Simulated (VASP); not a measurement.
# CaPb (P4/mmm) in VASP: further runs, part 2 of 2

VASP 6.6.1. The steps go on from the part before.

### 4 Single point, PBEsol (27.41 Å³/atom)

INCAR

```
ALGO     = Fast           # electronic algorithm
EDIFF    = 1E-6           # SCF threshold, eV
ENCUT    = 520            # plane-wave cutoff, eV
GGA      = PS             # functional
ISIF     = 2              # what is computed and relaxed
ISMEAR   = 0              # smearing method
LASPH    = T              # aspherical terms in the spheres
LCHARG   = F              # write CHGCAR
LREAL    = F              # projectors in reciprocal space
LWAVE    = F              # write WAVECAR
NBANDS   = 19             # bands
NELM     = 100            # most SCF steps
PREC     = Accurate       # precision mode
SIGMA    = 0.15           # smearing width, eV
```

KPOINTS

```
k-points
0
Gamma
  14 14 12
```

POSCAR

```
CaPb
1.0
    3.3880359222      0.0000000000      0.0000000000
    0.0000000000      3.3880359222      0.0000000000
    0.0000000000      0.0000000000      4.7761142395
Ca Pb
1 1
Direct
    0.0000000000      0.0000000000      0.0000000000
    0.5000000000      0.5000000000      0.5000000000
```

Potentials or basis: VASP PAW PBE potentials, release 64 (Ca_sv, Pb_d).

The run is started by

```console
cat potpaw_PBE.64/Ca_sv/POTCAR potpaw_PBE.64/Pb_d/POTCAR > POTCAR
mpirun -np 1 vasp_std > vasp.out
```

OUTCAR:

```text
EDIFF = 1E-6
   ENCUT = 520
   GGA = PS
   ISIF = 2
   ISMEAR = 0
   LASPH = T
   LREAL = F
   NELM = 100
   PREC = Accurate

 ion  position               nearest neighbor table
   1  0.000  0.000  0.000-   2 3.38   2 3.38   2 3.38   2 3.38   2 3.38   2 3.38   2 3.38   2 3.38

   2  0.500  0.500  0.500-   1 3.38   1 3.38   1 3.38   1 3.38   1 3.38   1 3.38   1 3.38   1 3.38

  LATTYP: Found a simple tetragonal cell.
 ALAT       =     3.3880359222
 C/A-ratio  =     1.4097000000

[... 718 lines left out ...]

------------------------ aborting loop because EDIFF is reached ----------------------------------------

  FORCE on cell =-STRESS in cart. coord.  units (eV):
  Direction    XX          YY          ZZ          XY          YZ          ZX
  --------------------------------------------------------------------------------------
  -------------------------------------------------------------------------------------
  Total        1.1562060      1.1562060     -0.6693935      0.0000000     -0.0000000      0.0000000
  in kB       33.7889800     33.7889800    -19.5623637      0.0000000     -0.0000000      0.0000000
  external PRESSURE =      16.0051987 kB  Pullay stress =       0.0000000 kB

 VOLUME and BASIS-vectors are now :
 -----------------------------------------------------------------------------
  energy-cutoff  :      520.00
  volume of cell :       54.82
      direct lattice vectors                 reciprocal lattice vectors
     3.388035922  0.000000000  0.000000000     0.295156257  0.000000000  0.000000000
     0.000000000  3.388035922  0.000000000     0.000000000  0.295156257  0.000000000
     0.000000000  0.000000000  4.776114240     0.000000000  0.000000000  0.209375226

 POSITION                                       TOTAL-FORCE (eV/Angst)
 -----------------------------------------------------------------------------------
      0.00000      0.00000      0.00000         0.000000      0.000000      0.000000
      1.69402      1.69402      2.38806         0.000000      0.000000      0.000000
 -----------------------------------------------------------------------------------
    total drift:                                0.000000      0.000000      0.000000

  FREE ENERGIE OF THE ION-ELECTRON SYSTEM (eV)
  ---------------------------------------------------
  free  energy   TOTEN  =        -7.2029759367 eV

  energy  without entropy=       -7.1919683265  energy(sigma->0) =       -7.19747213
```

stdout:

```text
POSCAR found type information on POSCAR CaPb
 POSCAR found :  2 types and       2 ions
 scaLAPACK will be used
 -----------------------------------------------------------------------------
|                                                                             |
|                                                                             |
|     You enforced a specific xc type in the INCAR file but a different       |
|     I HOPE YOU KNOW WHAT YOU ARE DOING!                                     |
|                                                                             |
 -----------------------------------------------------------------------------

 LDA part: xc-table for (Slater+PW92), standard interpolation
 POSCAR, INCAR and KPOINTS ok, starting setup
 FFT: planning ... GRIDC
 FFT: planning ... GRID_SOFT
 FFT: planning ... GRID
 WAVECAR not read
 entering main loop
WARNING in EDDRMM: call to ZHEGV failed, returncode =   8  4     13
WARNING in EDDRMM: call to ZHEGV failed, returncode =   6  3     11
WARNING in EDDRMM: call to ZHEGV failed, returncode =   8  4     17
WARNING in EDDRMM: call to ZHEGV failed, returncode =   8  4     13
WARNING in EDDRMM: call to ZHEGV failed, returncode =   8  4     14
WARNING in EDDRMM: call to ZHEGV failed, returncode =   6  3     16
WARNING in EDDRMM: call to ZHEGV failed, returncode =   6  3     17
WARNING in EDDRMM: call to ZHEGV failed, returncode =   8  4     15
WARNING in EDDRMM: call to ZHEGV failed, returncode =   6  3     11
WARNING in EDDRMM: call to ZHEGV failed, returncode =   6  3      5
WARNING in EDDRMM: call to ZHEGV failed, returncode =   6  3     17
WARNING in EDDRMM: call to ZHEGV failed, returncode =   6  3     11
```

Wall time 3.2 min (1 thread of Intel Xeon Platinum 8488C (Sapphire Rapids), shared host); peak memory 0.38 GiB.

Results:

```
Free energy            : -7.2030 eV
Pressure               : 1.6 GPa
Band gap on the k mesh : zero (bands 12 and 13 overlap by 3.01 eV)
```

Levels at points of the mesh, in eV from the Fermi level:
```csv
k point,band 10,band 11,band 12,band 13,band 14,band 15
"(0.00, 0.00, 0.00)",-10.49,-1.36,-0.63,1.01,3.93,3.93
"(0.50, 0.00, 0.00)",-8.29,-4.20,-1.20,1.16,2.74,3.25
"(0.50, 0.50, 0.00)",-6.61,-1.83,-1.83,1.33,1.46,1.86
"(0.00, 0.00, 0.50)",-9.95,-4.58,1.02,2.14,2.41,2.41
"(0.50, 0.00, 0.50)",-8.29,-3.30,-1.86,0.07,3.19,3.29
"(0.50, 0.50, 0.50)",-6.16,-2.32,-2.32,-1.82,3.46,3.46
```

Caveat: the stress differs along the axes, from -2 to 3 GPa; the PAW data sets were made with another functional, which shifts forces and pressure a little; spin-orbit coupling is left out, which moves the levels of the heavy elements.

### 5 Single point, PBEsol (27.41 Å³/atom)

INCAR

```
SYSTEM = CaPb
PREC = Accurate
ENCUT = 520
EDIFF = 1E-6
ISMEAR = 0
SIGMA = 0.15
LREAL = .FALSE.
LASPH = .TRUE.
NELM = 100
ALGO = Fast
ISIF = 2
LWAVE = .FALSE.
LCHARG = .FALSE.
GGA = PS
NBANDS = 19
```

KPOINTS

```
Automatic mesh
0
G
  14 14 12
  0 0 0
```

POSCAR

```
CaPb
1.0
    3.5109196307      0.0000000000      0.0000000000
    0.0000000000      3.5109196307      0.0000000000
    0.0000000000      0.0000000000      4.4476329881
Ca Pb
1 1
Direct
    0.0000000000      0.0000000000      0.0000000000
    0.5000000000      0.5000000000      0.5000000000
```

The run is started by

```console
cat potpaw_PBE.64/Ca_sv/POTCAR potpaw_PBE.64/Pb_d/POTCAR > POTCAR
mpirun -np 1 vasp_std > vasp.out
```

Run time: 3.8 min. Hardware: 1 thread of Intel Xeon Platinum 8488C (Sapphire Rapids), shared host; peak memory 0.38 GiB.

The run converged. Its results:

- Free energy: -7.2587 eV
- Pressure: 1.9 GPa
- Band gap on the k mesh: zero (bands 12 and 13 overlap by 3.18 eV)

Stress tensor (GPa, compression positive):
```
1.66 0.00 0.00
0.00 1.66 0.00
0.00 0.00 2.37
```

Levels at points of the mesh, in eV from the Fermi level:
| k point | band 8 | band 9 | band 10 | band 11 | band 12 | band 13 | band 14 | band 15 | band 16 | band 17 |
| --- | --- | --- | --- | --- | --- | --- | --- | --- | --- | --- |
| (0.00, 0.00, 0.00) | -16.39 | -16.38 | -10.19 | -0.37 | 0.20 | 1.24 | 3.52 | 3.52 | 4.08 | 4.08 |
| (0.50, 0.00, 0.00) | -16.38 | -16.31 | -8.27 | -4.04 | -0.54 | 1.50 | 2.45 | 4.16 | 4.18 | 5.55 |
| (0.50, 0.50, 0.00) | -16.33 | -16.25 | -6.94 | -1.82 | -1.82 | 1.23 | 2.34 | 2.34 | 2.41 | 2.89 |
| (0.00, 0.00, 0.50) | -16.38 | -16.38 | -9.46 | -4.27 | 1.32 | 2.06 | 2.06 | 3.14 | 4.72 | 7.09 |
| (0.50, 0.00, 0.50) | -16.39 | -16.29 | -8.15 | -2.88 | -1.82 | 0.36 | 3.41 | 3.89 | 3.94 | 4.03 |
| (0.50, 0.50, 0.50) | -16.29 | -16.25 | -6.33 | -2.25 | -2.25 | -1.79 | 3.52 | 3.72 | 3.72 | 4.08 |

Caveat: the PAW data sets were made with another functional, which shifts forces and pressure a little; spin-orbit coupling is left out, which moves the levels of the heavy elements.

### 6 The runs side by side

```csv
cell,further INCAR settings,gap on the mesh (eV),pressure (GPa)
"a = 3.574, b = 3.574, c = 4.292 Å, 2 atoms",ALGO = Fast; EDIFF = 1e-06; NBANDS = 19,none,2.2
"a = 3.449, b = 3.449, c = 4.609 Å, 2 atoms",ALGO = Fast; EDIFF = 1e-07; NBANDS = 19,none,1.7
"a = 3.388, b = 3.388, c = 4.776 Å, 2 atoms",ALGO = Fast; EDIFF = 1e-06; NBANDS = 19,none,1.6
"a = 3.511, b = 3.511, c = 4.448 Å, 2 atoms",ALGO = Fast; EDIFF = 1e-06; NBANDS = 19,none,1.9
```

Alike in all rows: task single point; level PBEsol; potentials or basis VASP PAW PBE potentials, release 64 (Ca_sv, Pb_d); no spin polarisation; k mesh 14 × 14 × 12; cutoff (eV) 520; smearing gaussian 0.15 eV.

Caveats: the PAW data sets were made with another functional, which shifts forces and pressure a little; spin-orbit coupling is left out, which moves the levels of the heavy elements; the stress differs along the axes, from -2 to 3 GPa (at least some runs).

Absolute energies hang on the potentials; compare differences alone.
